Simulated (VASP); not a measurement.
# Si (Fd-3m) in VASP: single point with HSE06

Aim: the single point of Si with HSE06.

All numbers are computed with VASP 6.6.1; they aren't measurements. Logs are shortened: lines on timing, memory, paths and dates and some standing lists are left out, and cuts for length are marked.

## (1) The cell of the first run

The structure is cubic, space group Fd-3m (No. 227). The conventional cell has a = 5.470 Å, b = 5.470 Å, c = 5.470 Å, α = 90.00°, β = 90.00°, γ = 90.00°. Within 3.1 Å of Si (site symmetry -43m) lie 4 Si at 2.37 Å.

## (2) Single point, HSE06

Contents of POSCAR:

```
Si
1.0
   -5.4697832400      5.4697832400      5.4697832400
    5.4697832400     -5.4697832400      5.4697832400
    5.4697832400      5.4697832400     -5.4697832400
Si
32
Direct
    0.0000000000      0.0000000000      0.5000000000
    0.0000000000      0.2500000000      0.2500000000
    0.0000000000      0.5000000000      0.0000000000
    0.0000000000      0.7500000000      0.7500000000
    0.2500000000      0.0000000000      0.2500000000
    0.2500000000      0.2500000000      0.0000000000
    0.2500000000      0.5000000000      0.7500000000
    0.2500000000      0.7500000000      0.5000000000
    0.5000000000      0.0000000000      0.0000000000
    0.5000000000      0.2500000000      0.7500000000
    0.5000000000      0.5000000000      0.5000000000
    0.5000000000      0.7500000000      0.2500000000
    0.7500000000      0.0000000000      0.7500000000
    0.7500000000      0.2500000000      0.5000000000
    0.7500000000      0.5000000000      0.2500000000
    0.7500000000      0.7500000000      0.0000000000
    0.0000000000      0.0000000000      0.2500000000
    0.0000000000      0.2500000000      0.0000000000
    0.0000000000      0.5000000000      0.7500000000
    0.0000000000      0.7500000000      0.5000000000
    0.2500000000      0.0000000000      0.0000000000
    0.2500000000      0.2500000000      0.7500000000
    0.2500000000      0.5000000000      0.5000000000
    0.2500000000      0.7500000000      0.2500000000
    0.5000000000      0.0000000000      0.7500000000
    0.5000000000      0.2500000000      0.5000000000
    0.5000000000      0.5000000000      0.2500000000
    0.5000000000      0.7500000000      0.0000000000
    0.7500000000      0.0000000000      0.5000000000
    0.7500000000      0.2500000000      0.2500000000
    0.7500000000      0.5000000000      0.0000000000
    0.7500000000      0.7500000000      0.7500000000
```

Contents of INCAR.step1:

```
ALGO = Normal ; EDIFF = 1E-5
ENCUT = 520 ; GGA = PE
ISIF = 2 ; ISMEAR = 0
LASPH = True ; LCHARG = False
LREAL = Auto ; LUSENCCL = False
LWAVE = True ; NBANDS = 86
NELM = 60 ; PREC = Accurate
SIGMA = 0.01
```

Contents of INCAR.step2:

```
ALGO = Normal ; EDIFF = 1E-7
ENCUT = 520 ; GGA = PE
HFSCREEN = 0.2079 ; ISIF = 2
ISMEAR = 0 ; ISTART = 1
LASPH = True ; LCHARG = False
LHFCALC = True ; LREAL = Auto
LUSENCCL = False ; LWAVE = False
NBANDS = 86 ; NELM = 60
PREC = Accurate ; PRECFOCK = Fast
SIGMA = 0.01
```

Contents of KPOINTS:

```
k-points
0
Gamma
  1 1 1
```

Potentials or basis: VASP PAW PBE potentials, release 64 (Si).

Started as:

```bash
cat potpaw_PBE.64/Si/POTCAR > POTCAR
cp INCAR.step1 INCAR
mpirun -np 1 vasp_gam > vasp.out
cp INCAR.step2 INCAR
mpirun -np 1 vasp_gam > vasp.out
```

OUTCAR:

```text
EDIFF = 1E-7
   ENCUT = 520
   GGA = PE
   HFSCREEN = 0.2079
   ISIF = 2
   ISMEAR = 0
   ISTART = 1
   LASPH = True
   LHFCALC = True
   LREAL = Auto
   NELM = 60
   PREC = Accurate
   PRECFOCK = Fast

 ion  position               nearest neighbor table
   1  0.000  0.000  0.500-  17 2.37  20 2.37  22 2.37  29 2.37
   2  0.000  0.250  0.250-  17 2.37  18 2.37  23 2.37  30 2.37
   3  0.000  0.500  0.000-  18 2.37  19 2.37  24 2.37  31 2.37
   4  0.000  0.750  0.750-  19 2.37  20 2.37  21 2.37  32 2.37
   5  0.250  0.000  0.250-  17 2.37  21 2.37  24 2.37  26 2.37
   6  0.250  0.250  0.000-  18 2.37  21 2.37  22 2.37  27 2.37
[... 24 lines left out ...]
  31  0.750  0.500  0.000-   3 2.37  10 2.37  15 2.37  16 2.37
  32  0.750  0.750  0.750-   4 2.37  11 2.37  13 2.37  16 2.37

  LATTYP: Found a body centered cubic cell.
 ALAT       =    10.9395664800

  Lattice vectors:

 A1 = (  -5.4697832400,   5.4697832400,   5.4697832400)
 A2 = (   5.4697832400,  -5.4697832400,   5.4697832400)
 A3 = (   5.4697832400,   5.4697832400,  -5.4697832400)

Analysis of symmetry for initial positions (statically):
=====================================================================
 Subroutine PRICEL returns following result:

  LATTYP: Found a face centered cubic cell.
 ALAT       =     5.4697832400

  Lattice vectors:

 A1 = (   2.7348916200,  -2.7348916200,   0.0000000000)
 A2 = (  -0.0000000000,  -2.7348916200,  -2.7348916200)
 A3 = (   2.7348916200,   0.0000000000,  -2.7348916200)

  16 primitive cells build up your supercell.

 Routine SETGRP: Setting up the symmetry group for a
 body centered cubic supercell.

 Subroutine GETGRP returns: Found 48 space group operations
 (whereof 24 operations were pure point group operations)
 out of a pool of 48 trial point group operations.

The static configuration has the point symmetry T_d .
 The point group associated with its full space group is O_h .

Analysis of symmetry for dynamics (positions and initial velocities):
=====================================================================
 Subroutine PRICEL returns following result:

  LATTYP: Found a face centered cubic cell.
 ALAT       =     5.4697832400

  Lattice vectors:

 A1 = (   2.7348916200,  -2.7348916200,   0.0000000000)
 A2 = (  -0.0000000000,  -2.7348916200,  -2.7348916200)
 A3 = (   2.7348916200,   0.0000000000,  -2.7348916200)
[... 99 lines left out ...]
   NUPDOWN=      -1.0000    fix difference up-down
   EMIN   =  10.00;   EMAX   =-10.00  energy-range for DOS
   EFERMI =   0.00;   METHOD = LEGACY
   ISMEAR =     0;   SIGMA  =   0.01  broadening in eV -4-tet -1-fermi 0-gaus
   EFERMI_NEDOS =   21; number of points for ismear=-14 and -15
   IALGO  =     38    algorithm
   IMIX   =      1    mixing-type and parameters
     AMIX     =   0.40;   BMIX     =  1.00
     AMIX_MAG =   1.60;   BMIX_MAG =  1.00
  volume/ion in A,a.u.               =      20.46       138.04
  Fermi-wavevector in a.u.,A,eV,Ry     =   0.950214  1.795644 12.284788  0.902906
  Thomas-Fermi vector in A             =   2.078570
   LORBIT       =      0    0 simple, 1 ext, 2 COOP (PROOUT), +10 PAW based schemes
   GGA     = PE    functional components
   LHFCALC =     T    Hartree Fock is set to
   PRECFOCK=fast      Normal, Fast or Accurate (Low or Medium for compatibility)
   ENCUT4O =  -1.0   cutoff for four orbital integrals eV
   NKREDX  =     1    reduce k-point grid by
   NKREDY  =     1    reduce k-point grid by
   NKREDZ  =     1    reduce k-point grid by
   AEXX    =    0.2500 exact exchange contribution
   HFSCREEN=    0.2079 screening length (either q_TF or 0.3 A-1)
   HFSCREENC=   0.2079 screening length for correlation (either q_TF or 0.3 A-1)
   ENCUTFOCK=  -1.0 apply spherical cutoff to Coloumb kernel
   IVDW    =     0    specifies the selected vdW correction
   LEPSILON=     F    determine dielectric tensor
   LRPA    =     F    only Hartree local field effects (RPA)
 non-spin polarized calculation
 Gauss-broadening in eV      SIGMA  =   0.01
  energy-cutoff  :      520.00
  volume of cell :      654.59
 maximum number of plane-waves:      8775
 NGX is ok and might be reduce to    70
  NGX = 36; NGY = 36; NGZ = 36

 number of electron     128.0000009 magnetization

 Free energy of the ion-electron system (eV)
  ---------------------------------------------------
  ext. energy  EPLUGINS =         0.00000000
  ---------------------------------------------------
  free energy    TOTEN  =      -197.19719349 eV

  energy without entropy =     -197.19719349  energy(sigma->0) =     -197.19719349

 E-fermi :   5.3102     XC(G=0):  -7.7592

 val. band max:        5.2376123982   @ k =   0.0000   0.0000   0.0000
 cond. band min:       6.6663918243   @ k =   0.0000   0.0000   0.0000
 fundamental gap:      1.4287794261
 Fermi energy:         5.3101655703

 k-point     1 :       0.0000    0.0000    0.0000
  band No.  band energies     occupation
      1      -7.8214      2.00000
      2      -5.5915      2.00000
      3      -5.5915      2.00000
      4      -5.5915      2.00000
      5      -5.5915      2.00000
      6      -5.5915      2.00000
[... 68 lines left out ...]
     75       8.4999      0.00000
     76       8.4999      0.00000
 [bands above 76 left out]

------------------------ aborting loop because EDIFF is reached ----------------------------------------

  FORCE on cell =-STRESS in cart. coord.  units (eV):
  Direction    XX          YY          ZZ          XY          YZ          ZX
  --------------------------------------------------------------------------------------
  -------------------------------------------------------------------------------------
  Total       -4.6045046     -4.6045046     -4.6045046     -0.0000000     -0.0000000      0.0000000
  in kB      -11.2699801    -11.2699801    -11.2699801     -0.0000000     -0.0000000      0.0000000
  external PRESSURE =     -11.2699801 kB  Pullay stress =       0.0000000 kB

 VOLUME and BASIS-vectors are now :
 -----------------------------------------------------------------------------
  energy-cutoff  :      520.00
  volume of cell :      654.59
      direct lattice vectors                 reciprocal lattice vectors
    -5.469783240  5.469783240  5.469783240     0.000000000  0.091411301  0.091411301
     5.469783240 -5.469783240  5.469783240     0.091411301  0.000000000  0.091411301
     5.469783240  5.469783240 -5.469783240     0.091411301  0.091411301  0.000000000

 POSITION                                       TOTAL-FORCE (eV/Angst)
 -----------------------------------------------------------------------------------
      2.73489      2.73489     -2.73489        -0.000000     -0.000000      0.000000
      2.73489      0.00000      0.00000        -0.000000     -0.000000     -0.000000
      2.73489     -2.73489      2.73489         0.000000      0.000000     -0.000000
      8.20467      0.00000      0.00000         0.000000     -0.000000     -0.000000
      0.00000      2.73489      0.00000         0.000000      0.000000     -0.000000
      0.00000      0.00000      2.73489        -0.000000     -0.000000     -0.000000
[... 24 lines left out ...]
     -1.36745      1.36745      6.83723        -0.000000      0.000000      0.000000
      4.10234      4.10234      4.10234        -0.000000      0.000000      0.000000
 -----------------------------------------------------------------------------------
    total drift:                               -0.000000     -0.000000     -0.000000

  FREE ENERGIE OF THE ION-ELECTRON SYSTEM (eV)
  ---------------------------------------------------
  free  energy   TOTEN  =      -197.1971934893 eV

  energy  without entropy=     -197.1971934893  energy(sigma->0) =     -197.19719349
```

OUTCAR.step1:

```text
EDIFF = 1E-5
   ENCUT = 520
   GGA = PE
   ISIF = 2
[... 334 lines left out ...]
      0.00000      2.73489      0.00000        -0.000000      0.000000     -0.000000
      0.00000      0.00000      2.73489         0.000000      0.000000     -0.000000
[... 24 lines left out ...]
     -1.36745      1.36745      6.83723        -0.000000     -0.000000     -0.000000
      4.10234      4.10234      4.10234         0.000000     -0.000000      0.000000
 -----------------------------------------------------------------------------------
    total drift:                               -0.000000      0.000000     -0.000000

  FREE ENERGIE OF THE ION-ELECTRON SYSTEM (eV)
  ---------------------------------------------------
  free  energy   TOTEN  =      -168.8838047332 eV

  energy  without entropy=     -168.8838047332  energy(sigma->0) =     -168.88380473
```

It took 2.7 min on 1 × NVIDIA H100 80GB with 1 thread of AMD EPYC 7R13 (Zen 3), shared host; peak memory 1.5 GiB.

What came out:

| Quantity | Value |
| --- | --- |
| Free energy | -197.1972 eV |
| Pressure | -1.1 GPa |
| Band gap on the k mesh | 1.43 eV |

Caveat: the k points lie up to 0.81 Å⁻¹ apart; the PAW data sets were made with another functional, which shifts forces and pressure a little.
